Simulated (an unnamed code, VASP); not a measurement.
# Al2O3 (Corundum): VASP beside the unnamed code, part 2 of 2

One calculation is typed for both programs; each brings its own data sets. How far apart do they land? The cell is taken from a series of runs on this material, whose earlier steps may have relaxed, scaled, displaced or heated it; both programs get it as it stands.

VASP 6.6.1 and the unnamed code.

So far. Step 2 (VASP: single point, HSE06): The run ends at a pressure of -8.20 GPa, with forces up to 0.040 eV/Å.

## (3) the unnamed code: single point, HSE06

Level of this step: the unnamed code beside VASP: Kohn-Sham DFT, plane waves, HSE06 (unnamed code).

The unnamed code runs on its PAW soft_1 files.

The same cell, functional and mesh now go to the unnamed code, which takes its cutoff from its data sets.

File input.yaml:

```yaml
crystal:
  lattice:
    - [2.4040525, 1.387980358, 4.3751853334]
    - [-2.4040525, 1.387980358, 4.3751853334]
    - [0.0, -2.7759607161, 4.3751853334]
  atoms:
    - { symbol: Al, position: [0.3521230188, 0.3521230188, 0.3521230188] }
    - { symbol: Al, position: [0.1478769812, 0.1478769812, 0.1478769812] }
    - { symbol: Al, position: [0.6478769812, 0.6478769812, 0.6478769812] }
    - { symbol: Al, position: [0.8521230188, 0.8521230188, 0.8521230188] }
    - { symbol: O, position: [0.5562108496, 0.9437891504, 0.25] }
    - { symbol: O, position: [0.25, 0.5562108496, 0.9437891504] }
    - { symbol: O, position: [0.9437891504, 0.25, 0.5562108496] }
    - { symbol: O, position: [0.4437891504, 0.0562108496, 0.75] }
    - { symbol: O, position: [0.75, 0.4437891504, 0.0562108496] }
    - { symbol: O, position: [0.0562108496, 0.75, 0.4437891504] }
kpoints:
  mp_grid: { grid: [4, 4, 4] }
  band_path:
    path:
      - [0.0, 0.0, 0.0]
      - [0.5, 0.5, 0.5]
      - [0.76623952, 0.23376048, 0.5]
      - [0.5, -0.23376048, 0.23376048]
      - [0.5, 0.0, 0.0]
      - [0.36688024, -0.36688024, 0.0]
      - [0.63311976, 0.0, 0.36688024]
      - [0.5, 0.0, 0.5]
    npoints: 1
hamiltonian:
  xc: hse06
  pseudopotentials: { kind: paw, paw: { folder: soft_1 } }
scf:
  occupations: { method: fixed }
  n_extra_bands: 7
output:
  eigenvalues: true
```

On the command line:

```console
$ dft run input.yaml --threads 3 --pin off --max-ram 92160MiB --backend cuda --events-out ev --progress --plain --runs-dir out --devices 1 --max-vram 13GiB
```

Numbers of over 12 decimals in the logs are rounded to 6 here.

The program printed:

```text
scf.n_extra_bands = 7 over 24 filled bands (N_el = 48.0): the run solves 31 bands
GPUs: using 1 of 1 available (devices: 1).
Engine: dft, x86_64-unknown-linux-gnu
Pseudopotentials: kind: paw
Pseudopotential: Al, paw, valence charge 3, recommended cutoff 420 eV (normal), soft_1/Al.paw
Pseudopotential: O, paw, valence charge 6, recommended cutoff 420 eV (normal), soft_1/O.paw
Functional definition: HSE06
  parameter a = 0.25
  parameter omega = 0.11/bohr
  exchange = pbe_x - a*pbe_x_sr(omega) + a*exact_x_sr(omega)
  correlation = pbe_c
davidson cushion auto → on  (no smearing: the cushion is to keep the highest requested band from converging to the state above it; pin scf.eigensolver.cushion to override)
device memory: the entry about to start is reckoned to put 1.0 GiB on a device that reports 56.7 GiB free (of which the cap on the GPU budget leaves the run 13.0 GiB)
GPU FFT provider: cuFFT
GPU libraries: cuBLAS 13.8.2, cuFFT 12.4.0, cuSOLVER 12.3.4
Crystal: 10 atoms, lattice volume = 87.594 Å³
Basis set: ecut = 420 eV, 1707 PW (Γ)
Bands: 31, of which v1, the nominal top of the filled ones, is band 24 counted from 1 (23 counted from 0)
Symmetry: 12 space group operations
Space group: R-3c (ITA 167), of the structure as read, at distance tolerance 4.4e-5 Å
k-points: 13 of 64
Non-local potential: Al, projectors of the file, l = 0: 2, l = 1: 2, l = 2: 1
Non-local potential: O, projectors of the file, l = 0: 2, l = 1: 2, l = 2: 1
PAW form: soft (Blöchl's): semilocal exchange-correlation on the pseudo side does not see the compensation charge
PAW frozen core: Al, regenerated for the run's functional, and the local potential with it (the file was generated under x = pbe(κ = 0.804, μ = 0.219515), c = pbe(β = 0.066725))
PAW frozen core: O, regenerated for the run's functional, and the local potential with it (the file was generated under x = pbe(κ = 0.804, μ = 0.219515), c = pbe(β = 0.066725))
PAW one-centre angular grid: Al, 110 points (default); XC on 64 Gauss nodes
PAW one-centre angular grid: O, 110 points (default); XC on 96 Gauss nodes
Initial density: superposition of atomic densities (chi_scale 0.1, normalization cell, long waves kept (reshape's long-wave potential 0.00 eV rms))
Initial wavefunctions: pseudopotential atomic-orbital guess
GPU buffer pool allocated for 46656 grid points (all kernels)
GPU transforms: local potential and band sums: pruned to the plane-wave sphere, on 36×36×36
Functional: x = pbe(κ = 0.804, μ = 0.219515), c = pbe(β = 0.066725), warm-up for x = pbe(κ = 0.804, μ = 0.219515) + 0.25 (exact − pbe) at short range (hse, ω = 0.207870 Å⁻¹), c = pbe(β = 0.066725); HSE06 as pw.x's `hse` composes it (authors' and Libxc's form: `xc: wpbeh`)
SCF iter   1: F=—  HF=-5573.180364 eV  |F-HF|=—  |Δ(HF+E_count)|=         —  Δρ=1.28e-1  dr2=1.35e1  ethr=1.00e-1  ⟨swp⟩=4.8  Hψ=1428  notcnv=0
preconditioner: auto → none  [insulator: Δε(μ)=6.864 eV  Ē_g=17.406 eV  n_scr=20 (ndim 8)  ℏωp=27.5 eV  f_vac=0.000]
SCF iter   2: F=—  HF=-5570.092723 eV  |F-HF|=—  |Δ(HF+E_count)|=    3.09e0  Δρ=6.89e-2  dr2=1.76e0  ethr=2.81e-2  ⟨swp⟩=3.7  Hψ=1186  notcnv=0
iter 3 solved again at ethr=3.64e-4 eV; its pass at ethr=3.66e-3 eV (dr2=1.75e-1 eV) is discarded
SCF iter   3: F=—  HF=-5569.649272 eV  |F-HF|=—  |Δ(HF+E_count)|=   4.43e-1  Δρ=2.10e-2  dr2=1.76e-1  ethr=3.64e-4  ⟨swp⟩=3.5  Hψ=2033  notcnv=0
SCF iter   4: F=-5569.664685 eV  HF=-5569.665894 eV  |F-HF|=1.21e-3  |Δ(HF+E_count)|=   1.66e-2  Δρ=1.90e-3  dr2=1.98e-3  ethr=3.64e-4  ⟨swp⟩=2.5  Hψ=907  notcnv=0
SCF 1 stopped early in 4 iterations: F = -5569.664685 eV  dr2 = 1.98e-3
  greatest PAW one-centre occupation: 0.857 electrons in one spin orbital (limit 2), on the O atom at site 7 (counted from 0), in its partial waves of l = 0
device memory: the entry about to start is reckoned to put 1.6 GiB (of the 1.7 GiB reckoned in all, the device holds 0.1 GiB already) on a device that reports 56.1 GiB free (of which the cap on the GPU budget leaves the run 12.9 GiB)
GPU FFT provider: cuFFT
GPU libraries: cuBLAS 13.8.2, cuFFT 12.4.0, cuSOLVER 12.3.4
Initial density: handed on by an earlier stage of this run
Initial wavefunctions: those handed on with the density
GPU buffer pool allocated for 46656 grid points (all kernels)
GPU transforms: local potential and band sums: pruned to the plane-wave sphere, on 36×36×36
Functional: x = pbe(κ = 0.804, μ = 0.219515) + 0.25 (exact − pbe) at short range (hse, ω = 0.207870 Å⁻¹), c = pbe(β = 0.066725); HSE06 as pw.x's `hse` composes it (authors' and Libxc's form: `xc: wpbeh`)
Exchange kernel: α = 0.2500, screened, ω = 0.2079 Å⁻¹, Wigner–Seitz truncation, v(0) = 1043.7682 eV·Å³, q-mesh 4×4×4, nearest image of the exchange supercell L = 19.23 Å, pair-density grid 24×24×24, without the augmentation charges, whose exchange is taken in its separable form by FFT convolution over the k-point mesh (sized by the pseudopotential files, 27×30×32 at the most), smooth part of the exact exchange by density-matrix convolution in up to 1.72 GiB of GPU memory as planned if the GPU has room (build and FFT work areas not counted)
Frozen-core exchange: fock
SCF iter   1: F=—  HF=-5570.960787 eV  |F-HF|=—  |Δ(HF+E_count)|=         —  Δρ=7.76e-3  dr2=3.75e-2  ethr=4.13e-5  ⟨swp⟩=6.3  Hψ=1759  notcnv=0
preconditioner: auto → none  [insulator: Δε(μ)=7.676 eV  Ē_g=19.031 eV  n_scr=20 (ndim 8)  ℏωp=27.5 eV  f_vac=0.000]
SCF iter   2: F=—  HF=-5570.947978 eV  |F-HF|=—  |Δ(HF+E_count)|=   1.28e-2  Δρ=1.73e-3  dr2=2.62e-3  ethr=4.13e-5  ⟨swp⟩=3.0  Hψ=987  notcnv=0
SCF iter   3: F=—  HF=-5570.962932 eV  |F-HF|=—  |Δ(HF+E_count)|=   1.50e-2  Δρ=1.22e-3  dr2=4.38e-4  ethr=2.69e-6  ⟨swp⟩=4.8  Hψ=1532  notcnv=0
SCF iter   4: F=-5570.962808 eV  HF=-5570.962812 eV  |F-HF|=4.09e-6  |Δ(HF+E_count)|=   1.20e-4  Δρ=1.09e-4  dr2=1.41e-5  ethr=8.49e-7  ⟨swp⟩=2.3  Hψ=901  notcnv=0
SCF 2 stopped early in 4 iterations: F = -5570.962808 eV  dr2 = 1.41e-5
  greatest PAW one-centre occupation: 0.860 electrons in one spin orbital (limit 2), on the O atom at site 6 (counted from 0), in its partial waves of l = 0
hybrid outer 1: dexx = +1.741e-2 eV, tail = 5.59e-5 eV
GPU FFT provider: cuFFT
GPU libraries: cuBLAS 13.8.2, cuFFT 12.4.0, cuSOLVER 12.3.4
GPU buffer pool allocated for 46656 grid points (all kernels)
GPU transforms: local potential and band sums: pruned to the plane-wave sphere, on 36×36×36
Exchange kernel: α = 0.2500, screened, ω = 0.2079 Å⁻¹, Wigner–Seitz truncation, v(0) = 1043.7682 eV·Å³, q-mesh 4×4×4, nearest image of the exchange supercell L = 19.23 Å, pair-density grid 24×24×24, without the augmentation charges, whose exchange is taken in its separable form by FFT convolution over the k-point mesh (sized by the pseudopotential files, 27×30×32 at the most), smooth part of the exact exchange by density-matrix convolution in up to 1.72 GiB of GPU memory as planned if the GPU has room (build and FFT work areas not counted)
Frozen-core exchange: fock
SCF iter   1: F=—  HF=-5570.963051 eV  |F-HF|=—  |Δ(HF+E_count)|=         —  Δρ=1.14e-4  dr2=3.62e-6  ethr=5.83e-7  ⟨swp⟩=4.1  Hψ=985  notcnv=0
preconditioner: auto → none  [insulator: Δε(μ)=7.691 eV  Ē_g=19.014 eV  n_scr=20 (ndim 8)  ℏωp=27.5 eV  f_vac=0.000]
iter 2 solved again at ethr=3.23e-10 eV; its pass at ethr=7.27e-9 eV (dr2=1.55e-7 eV) is discarded
SCF iter   2: F=—  HF=-5570.963052 eV  |F-HF|=—  |Δ(HF+E_count)|=   5.81e-7  Δρ=1.73e-5  dr2=2.80e-7  ethr=3.23e-10  ⟨swp⟩=2.5  Hψ=2385  notcnv=0
SCF iter   3: F=—  HF=-5570.963053 eV  |F-HF|=—  |Δ(HF+E_count)|=   1.39e-6  Δρ=1.35e-5  dr2=1.44e-7  ethr=3.23e-10  ⟨swp⟩=5.6  Hψ=1500  notcnv=0
SCF iter   4: F=-5570.963053 eV  HF=-5570.963053 eV  |F-HF|=2.55e-9  |Δ(HF+E_count)|=   5.85e-8  Δρ=2.01e-6  dr2=4.68e-9  ethr=2.94e-10  ⟨swp⟩=3.5  Hψ=1208  notcnv=0
SCF 3 converged in 4 iterations: F = -5570.963053 eV  dr2 = 4.68e-9
  greatest PAW one-centre occupation: 0.860 electrons in one spin orbital (limit 2), on the O atom at site 9 (counted from 0), in its partial waves of l = 0
hybrid outer 2: dexx = +1.632e-6 eV, tail = 1.91e-8 eV, Δε = 1.31e-3 eV (about 2.89e-5 eV left of the loop's levels)
device memory: the entry about to start is reckoned to put 0.6 GiB on a device that reports 41.1 GiB free (of which the cap on the GPU budget leaves the run 13.0 GiB)
NSCF: frozen V_eff on 8 k-points
hybrid SCF converged: 2 outer / 8 inner (+4 warm-up), last move |dexx| = 1.63e-6 eV, tail = 1.91e-8 eV
Stability not checked: this state was not tested for a lower state beside it, because the functional holds exact exchange (a hybrid, or Hartree-Fock), whose exchange loop this test does not read (fock_operator; see scf.lower_state_search)
Free energy (F): -5570.963053 eV
Frozen-core exchange: fock
Harris-Foulkes:  -5570.963053 eV  (|F-HF|=2.55e-9)
Internal energy: -5570.963053 eV  (E = F + TS)
E sigma→0 (E₀):  -5570.963053 eV
Fermi energy:    6.054698 eV
--- Per-component energies (eV) ---
  E_band       = -34.767477
  E_kinetic    = 1142.881311
  E_local      = -1991.687156  (includes V_loc(G=0)·N_el)
  E_nonlocal   = 341.006833
  E_hartree    = 759.903770
  E_xc         = -476.695106
  E_vxc        = -543.445684  (∫ρ·V_xc dr)
  E_exx        = -135.740265  (= α·E_x^exact, valence–valence)
  E_paw        = -2836.758433  (= ΣΔE_a)
  E_vpaw       = -231.853170  (= ΣTr[D̂ρ^β])
  E_aug_tail   = 0.004675  (compensation charges beyond the density's cutoff)
  E_ewald      = -2373.539331
  E_core_change = -0.339351  (= ΣΔE_core)
  E_smearing   = -0.000000  (= −TS)
  E_closure    = -0.000000  (closes the sum)
  Σ components = -5570.963053   (vs F -5570.963053, Δ=9.09e-13)
--- Band table (eV; the first three rows and the last of 13) ---
  k-point 0: bands = [... 20 lower, 5.4982, 6.0108, 6.0108, 6.0547, 13.7467, 16.8741, 18.5221, 19.3576, ... 3 higher]
  k-point 1: bands = [... 20 lower, 5.2295, 5.5659, 5.8886, 5.9309, 15.0516, 17.8059, 17.9040, 18.5882, ... 3 higher]
  k-point 2: bands = [... 20 lower, 5.0819, 5.0819, 5.7493, 5.7493, 17.1887, 17.1887, 17.3795, 17.3795, ... 3 higher]
  k-point 12: bands = [... 20 lower, 5.6536, 5.6536, 5.6536, 5.6536, 16.3502, 16.3502, 18.8878, 18.8878, ... 3 higher]
```

It took 34 s on 1 × NVIDIA H100 80GB HBM3 (shared by up to 6 runs) with 3 threads of AMD EPYC 7R13 (Zen 3), shared host; peak memory 1.3 GiB.

## (4) Side by side

Known differences besides the potentials themselves: exact exchange at q = 0 is treated differently, which shows on coarse meshes; VASP keeps PBE cores, the unnamed code makes them for the functional; fixed occupations in the unnamed code, narrow Gaussian smearing in VASP; the cutoff is 420 eV in the unnamed code and 520 eV in VASP; VASP takes a coarser grid for exact exchange (PRECFOCK = Fast). Total energies have different zeros and are not compared.

The two programs side by side:

```
              quantity  unnamed  VASP  difference
gap on the k mesh (eV)   7.692  7.663      +0.029
```

A gap on the mesh is an upper bound, since the band edges may lie between its points.

## (5) What came out

```json
{
 "difference in gap on the k mesh (single point, HSE06)": "0.029 eV"
}
```

In words: The difference in gap on the k mesh is 0.029 eV (single point, HSE06), within the 0.08 eV picked in this series as the mark of a large difference. How closely two codes agree says nothing of how well the functional describes the real material.

[Lines on the potential files, build, host, timing and source positions are cut from VASP's logs without a mark.]

[Logs are printed without paths, hosts, clocks, repeated set-up lines and the standing remarks that a program may print on its own settings, such as how far it seeks lower states.]

[Hosts, paths, dates, database ids (printed as entryN), source tags and the programs' standing remarks are cut or masked in the printed files.]

[VASP runs that did not converge can be left out without a line of their own.]
